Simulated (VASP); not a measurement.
**Lattice of MnAs across functionals and dispersion corrections**

Which functional gives the lattice of MnAs as experiment finds it, and is a dearer one worth its cost? The levels: LDA, PBEsol, PBE, r2SCAN, PBE + D3(BJ), r2SCAN + rVV10, optB88-vdW and vdW-DF-cx. LASPH is on for some levels and off for others; the table marks which. The start is a cell from a database of measured crystal structures.

Program: VASP 6.6.1. Level of theory: LDA, spin-polarised from a ferromagnetic start; plane waves and PAW (Mn_pv, As), in the first sound run; inputs show where later runs differ. Results are calculated unless marked as measured.

Experimental background.

For MnAs, hexagonal NiAs-type (alpha) (phase-pure powder from solid-state synthesis, 298 K), “Local Symmetry Deviation from the Average Structure of MnAs Revealed by Pair Distribution Function” (2024, pmc:11337163) gives, by synchrotron powder XRD, Rietveld: lattice constant a (a of hexagonal cell) 3.72132 ± 3e-05 Å [room-temperature average structure; PDF shows local orthorhombic distortion]; lattice constant c (c of hexagonal cell) 5.70548 ± 2e-05 Å [room-temperature average structure; PDF shows local orthorhombic distortion].

Most raw output is cut from this account.

The database entry behind the starting cell differs from later determinations by our own check (0.1 to 0.3 % short, probably kX units), so it need not match the best structure at ambient conditions.

## 1. Starting point

Before any relaxation, the start is as follows. Symmetry: P6_3/mmc, No. 194, hexagonal system. Conventional cell: a = 3.710 Å, b = 3.710 Å, c = 5.691 Å, α = 90.00°, β = 90.00°, γ = 120.00°. Nearest to Mn lie 6 As at 2.57 Å and 2 Mn at 2.85 Å. Nearest to As lie 6 Mn at 2.57 Å. Farther neighbours are not listed.

## 2. Relaxation with LDA

The start need not lie at this functional's minimum. ISIF = 3 frees volume, shape and positions, and EDIFFG sets the threshold on forces and stress at which the search stops. LDA, the lowest rung, knows the local density alone.

Input file INCAR:

```
SYSTEM = MnAs
PREC = Accurate
ENCUT = 520
EDIFF = 1E-06
NELM = 100
ISMEAR = -1
SIGMA = 0.05
LREAL = .FALSE.
ALGO = Normal
GGA = CA
NBANDS = 26
ISPIN = 2
MAGMOM = 4 4 0 0
LMAXMIX = 4
LORBIT = 11
LWAVE = .FALSE.
LCHARG = .FALSE.
KPAR = 4
IBRION = 2
NSW = 60
ISIF = 3
EDIFFG = -0.01
```

Input file POSCAR:

```
MnAs
1.0
    3.7100000000      0.0000000000      0.0000000000
   -1.8550000000      3.2129542480      0.0000000000
    0.0000000000      0.0000000000      5.6910000000
Mn As
2 2
Direct
    0.0000000000      0.0000000000      0.0000000000
    0.0000000000      0.0000000000      0.5000000000
    0.3333333333      0.6666666667      0.2500000000
    0.6666666667      0.3333333333      0.7500000000
```

Input file KPOINTS:

```
Automatic mesh
0
Gamma
6 6 4
0 0 0
```

The projector-augmented-wave data sets are Mn_pv and As (PBE family, release 64).

On the command line:

```sh
$ mpirun -np 4 vasp_std
```

Elapsed: 46 s, on 4 MPI ranks of Intel Xeon 6975P-C (Granite Rapids), shared host; peak memory 0.87 GiB; 3 min of CPU time.

The magnetic state follows from one typed start and may not be the lowest. The k-mesh is coarse for a metal. The PAW data sets were made with PBE, though LDA sets exist; this is a small mismatch. After so large a change of volume the plane waves of the start cell no longer fit, so the final stress carries a basis-set error. The run keeps the 24 symmetry operations of its start, so it cannot find a distortion of lower symmetry.

The steps of the relaxation:

```
step  energy less that of the first step (eV)  largest force (eV/Å)  pressure (GPa)  volume (Å³)
   1                                   0.0000                0.0000          -14.26        67.84
   2                                  -0.7165                0.0000            4.39        54.07
   3                                  -0.7348                0.0000           -0.31        55.56
   4                                  -0.7347                0.0000            0.40        55.33
   5                                  -0.7359                0.0000           -0.27        55.60
   6                                  -0.7360                0.0000           -0.51        55.69
   7                                  -0.7367                0.0000           -0.28        55.63
   8                                  -0.7369                0.0000           -0.08        55.58
```

```
conventional cell, symmetrised  before  after   change
                         a (Å)   3.710  3.503   -5.6 %
                         b (Å)   3.710  3.503   -5.6 %
                         c (Å)   5.691  5.231   -8.1 %
              volume (Å³/atom)   16.96  13.90  -18.1 %
```

The relaxed structure:

```xyz
4
Lattice="3.5026 0.0000 0.0000 -1.7513 3.0333 0.0000 0.0000 0.0000 5.2314" Properties=species:S:1:pos:R:3 pbc="T T T"
Mn    0.0000    0.0000    0.0000
Mn    0.0000    0.0000    2.6157
As    0.0000    2.0222    1.3078
As    1.7513    1.0111    3.9235
```

This step gave:

* electrons: 36
* bands: 26
* irreducible k-points: 21
* symmetry operations: 24
* free energy (TOTEN): -31.77 eV
* energy at zero smearing: -31.75 eV
* Fermi energy: 8.547 eV
* pressure: -0.08033 GPa
* moment of the cell, from the last line of the log: 3.596 μB
* metallic: yes
* SCF cycles over all ionic steps: 74

Spin moment in the PAW sphere by atom:

```
atom  spin moment in the PAW sphere (μB)
 Mn1                                1.82
 Mn2                                1.82
 As3                               -0.06
 As4                               -0.06
```

It ends with forces that vanish by symmetry and a pressure of -0.08 GPa. The volume lies -18.1 % from that of the database's start, which holds the thermal and zero-point expansion of its experiment. That is far more than a functional's usual error. The conventional cell has a = 3.503 and c = 5.231 Å. The largest moment is 1.82 μB.

## 3. Relaxation with PBEsol

This step: PBEsol, spin-polarised from a ferromagnetic start; plane waves and PAW (Mn_pv, As) (VASP 6.6.1).

PBEsol restores the gradient expansion of exchange and is tuned for the cells of solids.

Changes to INCAR since step 2:

```diff
@@ -9,3 +9,3 @@
 ALGO = Normal
-GGA = CA
+GGA = PS
 NBANDS = 26
```

POSCAR is that of step 2.

KPOINTS is that of step 2.

On the command line:

```sh
$ mpirun -np 4 vasp_std
```

Elapsed: 52 s, on 4 MPI ranks; peak memory 0.98 GiB; 3.4 min of CPU time.

LASPH is off, so gradient terms of the non-spherical density inside the spheres are left out; for open d or f shells this can shift gaps and moments. The PAW data sets were made with PBE, which is usual practice but a small mismatch for other functionals.

Relaxation path:

```
step  energy less that of the first step (eV)  largest force (eV/Å)  pressure (GPa)  volume (Å³)
   1                                   0.0000                0.0000           -8.58        67.84
   2                                  -0.2573                0.0000            0.43        59.31
   3                                  -0.2576                0.0000            0.06        59.53
   4                                  -0.2587                0.0000            0.01        59.57
   5                                  -0.2595                0.0000           -0.06        59.61
   6                                  -0.2596                0.0000           -0.11        59.62
   7                                  -0.2596                0.0000            0.13        59.50
   8                                  -0.2596                0.0000            0.00        59.56
```

```
conventional cell, symmetrised  before  after   change
                         a (Å)   3.710  3.585   -3.4 %
                         b (Å)   3.710  3.585   -3.4 %
                         c (Å)   5.691  5.353   -5.9 %
              volume (Å³/atom)   16.96  14.89  -12.2 %
```

The relaxed structure:

```
Mn As
1.0
     3.58452    0.00000    0.00000
    -1.79226    3.10428    0.00000
     0.00000    0.00000    5.35266
Mn As
2 2
Direct
  0.00000 0.00000 0.00000
  0.00000 0.00000 0.50000
  0.33333 0.66667 0.25000
  0.66667 0.33333 0.75000
```

This step gave:

| Property | Result |
| --- | --- |
| free energy (TOTEN) | -30.53 eV |
| energy at zero smearing | -30.51 eV |
| Fermi energy | 8.011 eV |
| pressure | 7.88e-4 GPa |
| moment of the cell, from the last line of the log | 5.078 μB |
| SCF cycles over all ionic steps | 70 |

Spin moment in the PAW sphere by atom:

```
atom  spin moment in the PAW sphere (μB)
 Mn1                                2.58
 Mn2                                2.58
 As3                               -0.09
 As4                               -0.09
```

It ends at 14.89 Å³/atom, -12.2 % from the start, with 0.00 GPa left. The conventional cell has a = 3.585 and c = 5.353 Å. The largest moment is 2.58 μB. That is far more than a functional's usual error.

## 4. Relaxation with PBE

This step: PBE, spin-polarised from a ferromagnetic start; plane waves and PAW (Mn_pv, As) (VASP 6.6.1).

PBE, the usual starting point, adds the gradient of the density.

Changes to INCAR since step 3:

```diff
@@ -9,3 +9,3 @@
 ALGO = Normal
-GGA = PS
+GGA = PE
 NBANDS = 26
```

POSCAR is that of step 3.

KPOINTS is that of step 3.

On the command line:

```sh
$ mpirun -np 4 vasp_std
```

The job ended after 34 s (4 MPI ranks; peak memory 0.98 GiB; 2.2 min of CPU time).

Step by step:

```
step  energy less that of the first step (eV)  largest force (eV/Å)  pressure (GPa)  volume (Å³)
   1                                   0.0000                0.0000           -3.41        67.84
   2                                  -0.0430                0.0000           -0.06        64.35
   3                                  -0.0431                0.0000            0.09        64.23
   4                                  -0.0433                0.0000            0.03        64.28
   5                                  -0.0435                0.0000           -0.01        64.38
```

```
conventional cell, symmetrised  before  after  change
                         a (Å)   3.710  3.669  -1.1 %
                         b (Å)   3.710  3.669  -1.1 %
                         c (Å)   5.691  5.523  -3.0 %
              volume (Å³/atom)   16.96  16.09  -5.1 %
```

The relaxed structure:

```cif
data_structure
_symmetry_space_group_name_H-M 'P 1'
_symmetry_Int_Tables_number 1
_cell_length_a 3.6687
_cell_length_b 3.6687
_cell_length_c 5.5231
_cell_angle_alpha 90.000
_cell_angle_beta 90.000
_cell_angle_gamma 120.000
_cell_volume 64.38
loop_
_atom_site_label
_atom_site_type_symbol
_atom_site_fract_x
_atom_site_fract_y
_atom_site_fract_z
_atom_site_occupancy
Mn1 Mn 0.00000 0.00000 0.00000 1
Mn2 Mn 0.00000 0.00000 0.50000 1
As3 As 0.33333 0.66667 0.25000 1
As4 As 0.66667 0.33333 0.75000 1
```

It ends at 16.09 Å³/atom, -5.1 % from the start, with -0.01 GPa left. The conventional cell has a = 3.669 and c = 5.523 Å. Against its usual tendency, PBE gives a cell smaller than the listed one. The largest moment is 3.00 μB.

## 5. Relaxation with r2SCAN

This step: r2SCAN, spin-polarised from a ferromagnetic start; plane waves and PAW (Mn_pv, As) (VASP 6.6.1).

r2SCAN adds the kinetic-energy density, costs more than a GGA and is run with LASPH.

Changes to INCAR since step 4:

```diff
@@ -9,3 +9,4 @@
 ALGO = Normal
-GGA = PE
+METAGGA = R2SCAN
+LASPH = .TRUE.
 NBANDS = 26
```

POSCAR is that of step 4.

KPOINTS is that of step 4.

On the command line:

```sh
$ mpirun -np 4 vasp_std
```

Wall time 3.2 min (4 MPI ranks); peak memory 1.1 GiB.

The steps of the relaxation:

```
step  energy less that of the first step (eV)  largest force (eV/Å)  pressure (GPa)  volume (Å³)
   1                                   0.0000                0.0000            1.13        67.84
   2                                  -0.0061                0.0000           -0.02        69.02
   3                                  -0.0062                0.0000           -0.19        69.22
   4                                  -0.0062                0.0000           -0.16        69.18
   5                                  -0.0067                0.0000           -0.13        69.07
   6                                  -0.0071                0.0000           -0.07        68.96
   7                                  -0.0071                0.0000            0.09        68.73
   8                                  -0.0072                0.0000           -0.01        68.86
```

```
conventional cell, symmetrised  before  after  change
                         a (Å)   3.710  3.751  +1.1 %
                         b (Å)   3.710  3.751  +1.1 %
                         c (Å)   5.691  5.650  -0.7 %
              volume (Å³/atom)   16.96  17.21  +1.5 %
```

The relaxed structure:

```xyz
4
Lattice="3.7512 0.0000 0.0000 -1.8756 3.2487 0.0000 0.0000 0.0000 5.6505" Properties=species:S:1:pos:R:3 pbc="T T T"
Mn    0.0000    0.0000    0.0000
Mn    0.0000    0.0000    2.8252
As    0.0000    2.1658    1.4126
As    1.8756    1.0829    4.2379
```

It ends at 17.21 Å³/atom, +1.5 % from the start, with -0.01 GPa left. The conventional cell has a = 3.751 and c = 5.650 Å. The largest moment is 3.71 μB.

## 6. Relaxation with PBE + D3(BJ)

This step: PBE with D3(BJ), spin-polarised from a ferromagnetic start; plane waves and PAW (Mn_pv, As) (VASP 6.6.1).

A dispersion term adds the long-range attraction that semilocal functionals lack. D3 with Becke-Johnson damping keeps a finite attraction at short range.

Changes to INCAR since step 5:

```diff
@@ -9,4 +9,4 @@
 ALGO = Normal
-METAGGA = R2SCAN
-LASPH = .TRUE.
+GGA = PE
+IVDW = 12
 NBANDS = 26
```

POSCAR is that of step 5.

KPOINTS is that of step 5.

On the command line:

```sh
$ mpirun -np 4 vasp_std
```

Wall time 35 s (4 MPI ranks); peak memory 1 GiB; 2.3 min of CPU time.

Spin moment in the PAW sphere by atom:

```
atom  spin moment in the PAW sphere (μB)
 Mn1                                2.70
 Mn2                                2.70
 As3                               -0.10
 As4                               -0.10
```

It ends at 15.17 Å³/atom, -10.5 % from the start, with -0.08 GPa left. The conventional cell has a = 3.601 and c = 5.403 Å. The largest moment is 2.70 μB. Against plain PBE, the dispersion term moves a by -1.8 % and c by -2.2 %.

## 7. Relaxation with r2SCAN + rVV10

This step: r2SCAN with rVV10, spin-polarised from a ferromagnetic start; plane waves and PAW (Mn_pv, As) (VASP 6.6.1).

LUSE_VDW switches on a nonlocal correlation term for dispersion.

Changes to INCAR since step 6:

```diff
@@ -9,4 +9,8 @@
 ALGO = Normal
-GGA = PE
-IVDW = 12
+METAGGA = R2SCAN
+LUSE_VDW = .TRUE.
+IVDW_NL = 2
+BPARAM = 11.95
+CPARAM = 0.0093
+LASPH = .TRUE.
 NBANDS = 26
```

POSCAR is that of step 6.

KPOINTS is that of step 6.

On the command line:

```sh
$ mpirun -np 4 vasp_std
```

Run time: 4.5 min. Hardware: 4 MPI ranks; peak memory 1.6 GiB.

Spin moment in the PAW sphere by atom:

```
atom  spin moment in the PAW sphere (μB)
 Mn1                                3.66
 Mn2                                3.66
 As3                               -0.18
 As4                               -0.18
```

It ends at 16.97 Å³/atom, +0.1 % from the start, with -0.01 GPa left. The conventional cell has a = 3.736 and c = 5.615 Å. The largest moment is 3.66 μB. Against plain r2SCAN, the dispersion term moves a by -0.4 % and c by -0.6 %.

## 8. Relaxation with optB88-vdW

This step: optB88-vdW, spin-polarised from a ferromagnetic start; plane waves and PAW (Mn_pv, As) (VASP 6.6.1).

optB88-vdW pairs nonlocal correlation with a B88-type exchange refitted to the binding of molecular dimers.

Changes to INCAR since step 7:

```diff
@@ -9,7 +9,7 @@
 ALGO = Normal
-METAGGA = R2SCAN
+GGA = BO
+AGGAC = 0
 LUSE_VDW = .TRUE.
-IVDW_NL = 2
-BPARAM = 11.95
-CPARAM = 0.0093
+PARAM1 = 0.1833333333
+PARAM2 = 0.22
 LASPH = .TRUE.
```

POSCAR is that of step 7.

KPOINTS is that of step 7.

On the command line:

```sh
$ mpirun -np 4 vasp_std
```

The job ended after 4.1 min (4 MPI ranks; peak memory 1.9 GiB).

It ends at 15.97 Å³/atom, -5.8 % from the start, with 0.03 GPa left. The conventional cell has a = 3.659 and c = 5.507 Å. The largest moment is 2.87 μB.

## 9. Relaxation with vdW-DF-cx

This step: vdW-DF-cx, spin-polarised from a ferromagnetic start; plane waves and PAW (Mn_pv, As) (VASP 6.6.1).

vdW-DF-cx takes its exchange from the same plasmon model as its correlation.

Changes to INCAR since step 8:

```diff
@@ -9,7 +9,5 @@
 ALGO = Normal
-GGA = BO
+GGA = CX
 AGGAC = 0
 LUSE_VDW = .TRUE.
-PARAM1 = 0.1833333333
-PARAM2 = 0.22
 LASPH = .TRUE.
```

POSCAR is that of step 8.

KPOINTS is that of step 8.

On the command line:

```sh
$ mpirun -np 4 vasp_std
```

Wall time 2.7 min (4 MPI ranks); peak memory 1.8 GiB; 11 min of CPU time.

Spin moment in the PAW sphere by atom:

```
atom  spin moment in the PAW sphere (μB)
 Mn1                                2.59
 Mn2                                2.59
 As3                               -0.09
 As4                               -0.09
```

It ends at 15.08 Å³/atom, -11.1 % from the start, with 0.07 GPa left. The conventional cell has a = 3.596 and c = 5.385 Å. The largest moment is 2.59 μB.

## 10. The cells as a table

This step: relaxed cells at several levels; plane waves and PAW (VASP 6.6.1).

No new run; the numbers come from the runs before.

Lengths are those of the conventional cell; cost is the wall time of each run, as given at its step, times its ranks, without the set-up around it; LASPH differs between rows, which moves results and costs too. Results by level, by row:

```
         level  volume (Å³/atom)  change from the start (%)  a (Å)  c (Å)  largest site moment (μB)  cost (core minutes)  LASPH
           LDA              13.9                      -18.1  3.503  5.231                     1.819                 3.07    off
        PBEsol             14.89                      -12.2  3.585  5.353                     2.578                 3.47    off
           PBE             16.09                       -5.1  3.669  5.523                     3.002                 2.27    off
        r2SCAN             17.21                        1.5  3.751   5.65                     3.708                 12.9     on
  PBE + D3(BJ)             15.17                      -10.5  3.601  5.403                     2.698                 2.33    off
r2SCAN + rVV10             16.97                        0.1  3.736  5.615                     3.663                 17.9     on
    optB88-vdW             15.97                       -5.8  3.659  5.507                     2.869                 16.5     on
     vdW-DF-cx             15.08                      -11.1  3.596  5.385                      2.59                 10.7     on
```

## 11. Results

```yaml
volume_lda: 13.90 Å³/atom
volume_pbesol: 14.89 Å³/atom
volume_pbe: 16.09 Å³/atom
volume_r2scan: 17.21 Å³/atom
volume_pbe_d3_bj: 15.17 Å³/atom
volume_r2scan_rvv10: 16.97 Å³/atom
volume_optb88_vdw: 15.97 Å³/atom
volume_vdw_df_cx: 15.08 Å³/atom
```

**Reading.** For MnAs the levels give volumes between 13.90 Å³/atom (LDA) and 17.21 Å³/atom (r2SCAN), a spread of 23.9 %, while the cost of the finished runs spans a factor of 7.9. Within 1 % of experiment on every length: r2SCAN. The nearest is r2SCAN. Thermal and zero-point expansion, often some tenths of a per cent in length, bear on this order: with the measured lengths lowered by an assumed 0.4 % the nearest becomes r2SCAN + rVV10. The costs hold the number of ionic steps as well as the price of the functional. The closing table has room for seven levels; vdW-DF-cx stands in the table of levels alone. Adding D3(BJ) to PBE changes the volume by -5.7 % (a by -1.8 % and c by -2.2 %). Adding rVV10 to r2SCAN changes the volume by -1.4 % (a by -0.4 % and c by -0.6 %). Within 0.02 Å all end in space group P6_3/mmc; the runs can't lower the symmetry of the start. The k-sampling is coarse for a metal, so the Fermi level, moments, pressures and the shape of the cell carry errors. Only the typed magnetic starts were tried, so the magnetic ground state may differ and with it the other results. LASPH is on for some levels and off for others, so differences between them are not the functional's alone. The largest site moment differs between levels, from 1.82 μB (LDA) to 3.71 μB (r2SCAN); larger moments and larger volumes go together in magnets, so the two can't be judged apart. Each is a single relaxation on the plane waves of the start cell, so larger changes of volume carry a basis-set error that was not tested here.

Computed beside measured:

| quantity | measured | LDA | PBEsol | PBE | r2SCAN | PBE + D3(BJ) | r2SCAN + rVV10 | optB88-vdW |
| --- | --- | --- | --- | --- | --- | --- | --- | --- |
| lattice constant a (Å) | 3.72132 | 3.503 (-5.9 %) | 3.585 (-3.7 %) | 3.669 (-1.4 %) | 3.751 (+0.8 %) | 3.601 (-3.2 %) | 3.736 (+0.4 %) | 3.659 (-1.7 %) |
| lattice constant c (Å) | 5.70548 | 5.231 (-8.3 %) | 5.353 (-6.2 %) | 5.523 (-3.2 %) | 5.650 (-1.0 %) | 5.403 (-5.3 %) | 5.615 (-1.6 %) | 5.507 (-3.5 %) |

Measured values from pmc:11337163 (2024).

**Verdict.** For the lattice constant a, of the levels listed nearest comes r2SCAN + rVV10 (+0.4 %) and farthest LDA (-5.9 %). For the lattice constant c, of the levels listed nearest comes r2SCAN (-1.0 %) and farthest LDA (-8.3 %). The magnetic state of these runs (an ordered one) need not be that of the sample, so the match is not graded. Zero-point motion and thermal expansion (measured at up to 298 K) are not in the computed lattice constants.

[Lines on the potential files, build, host, timing and source positions are cut from VASP's logs without a mark.]

[Logs are printed without paths, hosts, clocks, repeated set-up lines and the standing remarks that a program may print on its own settings, such as how far it seeks lower states.]

[Hosts, paths, dates, database ids (printed as entryN), source tags and the programs' standing remarks are cut or masked in the printed files.]

[A measured line is paired with the nearest computed mode of its activity, which favours agreement.]

[In band tables of VASP the shares of atoms and orbitals are scaled to a sum of 1 inside the atoms' spheres.]
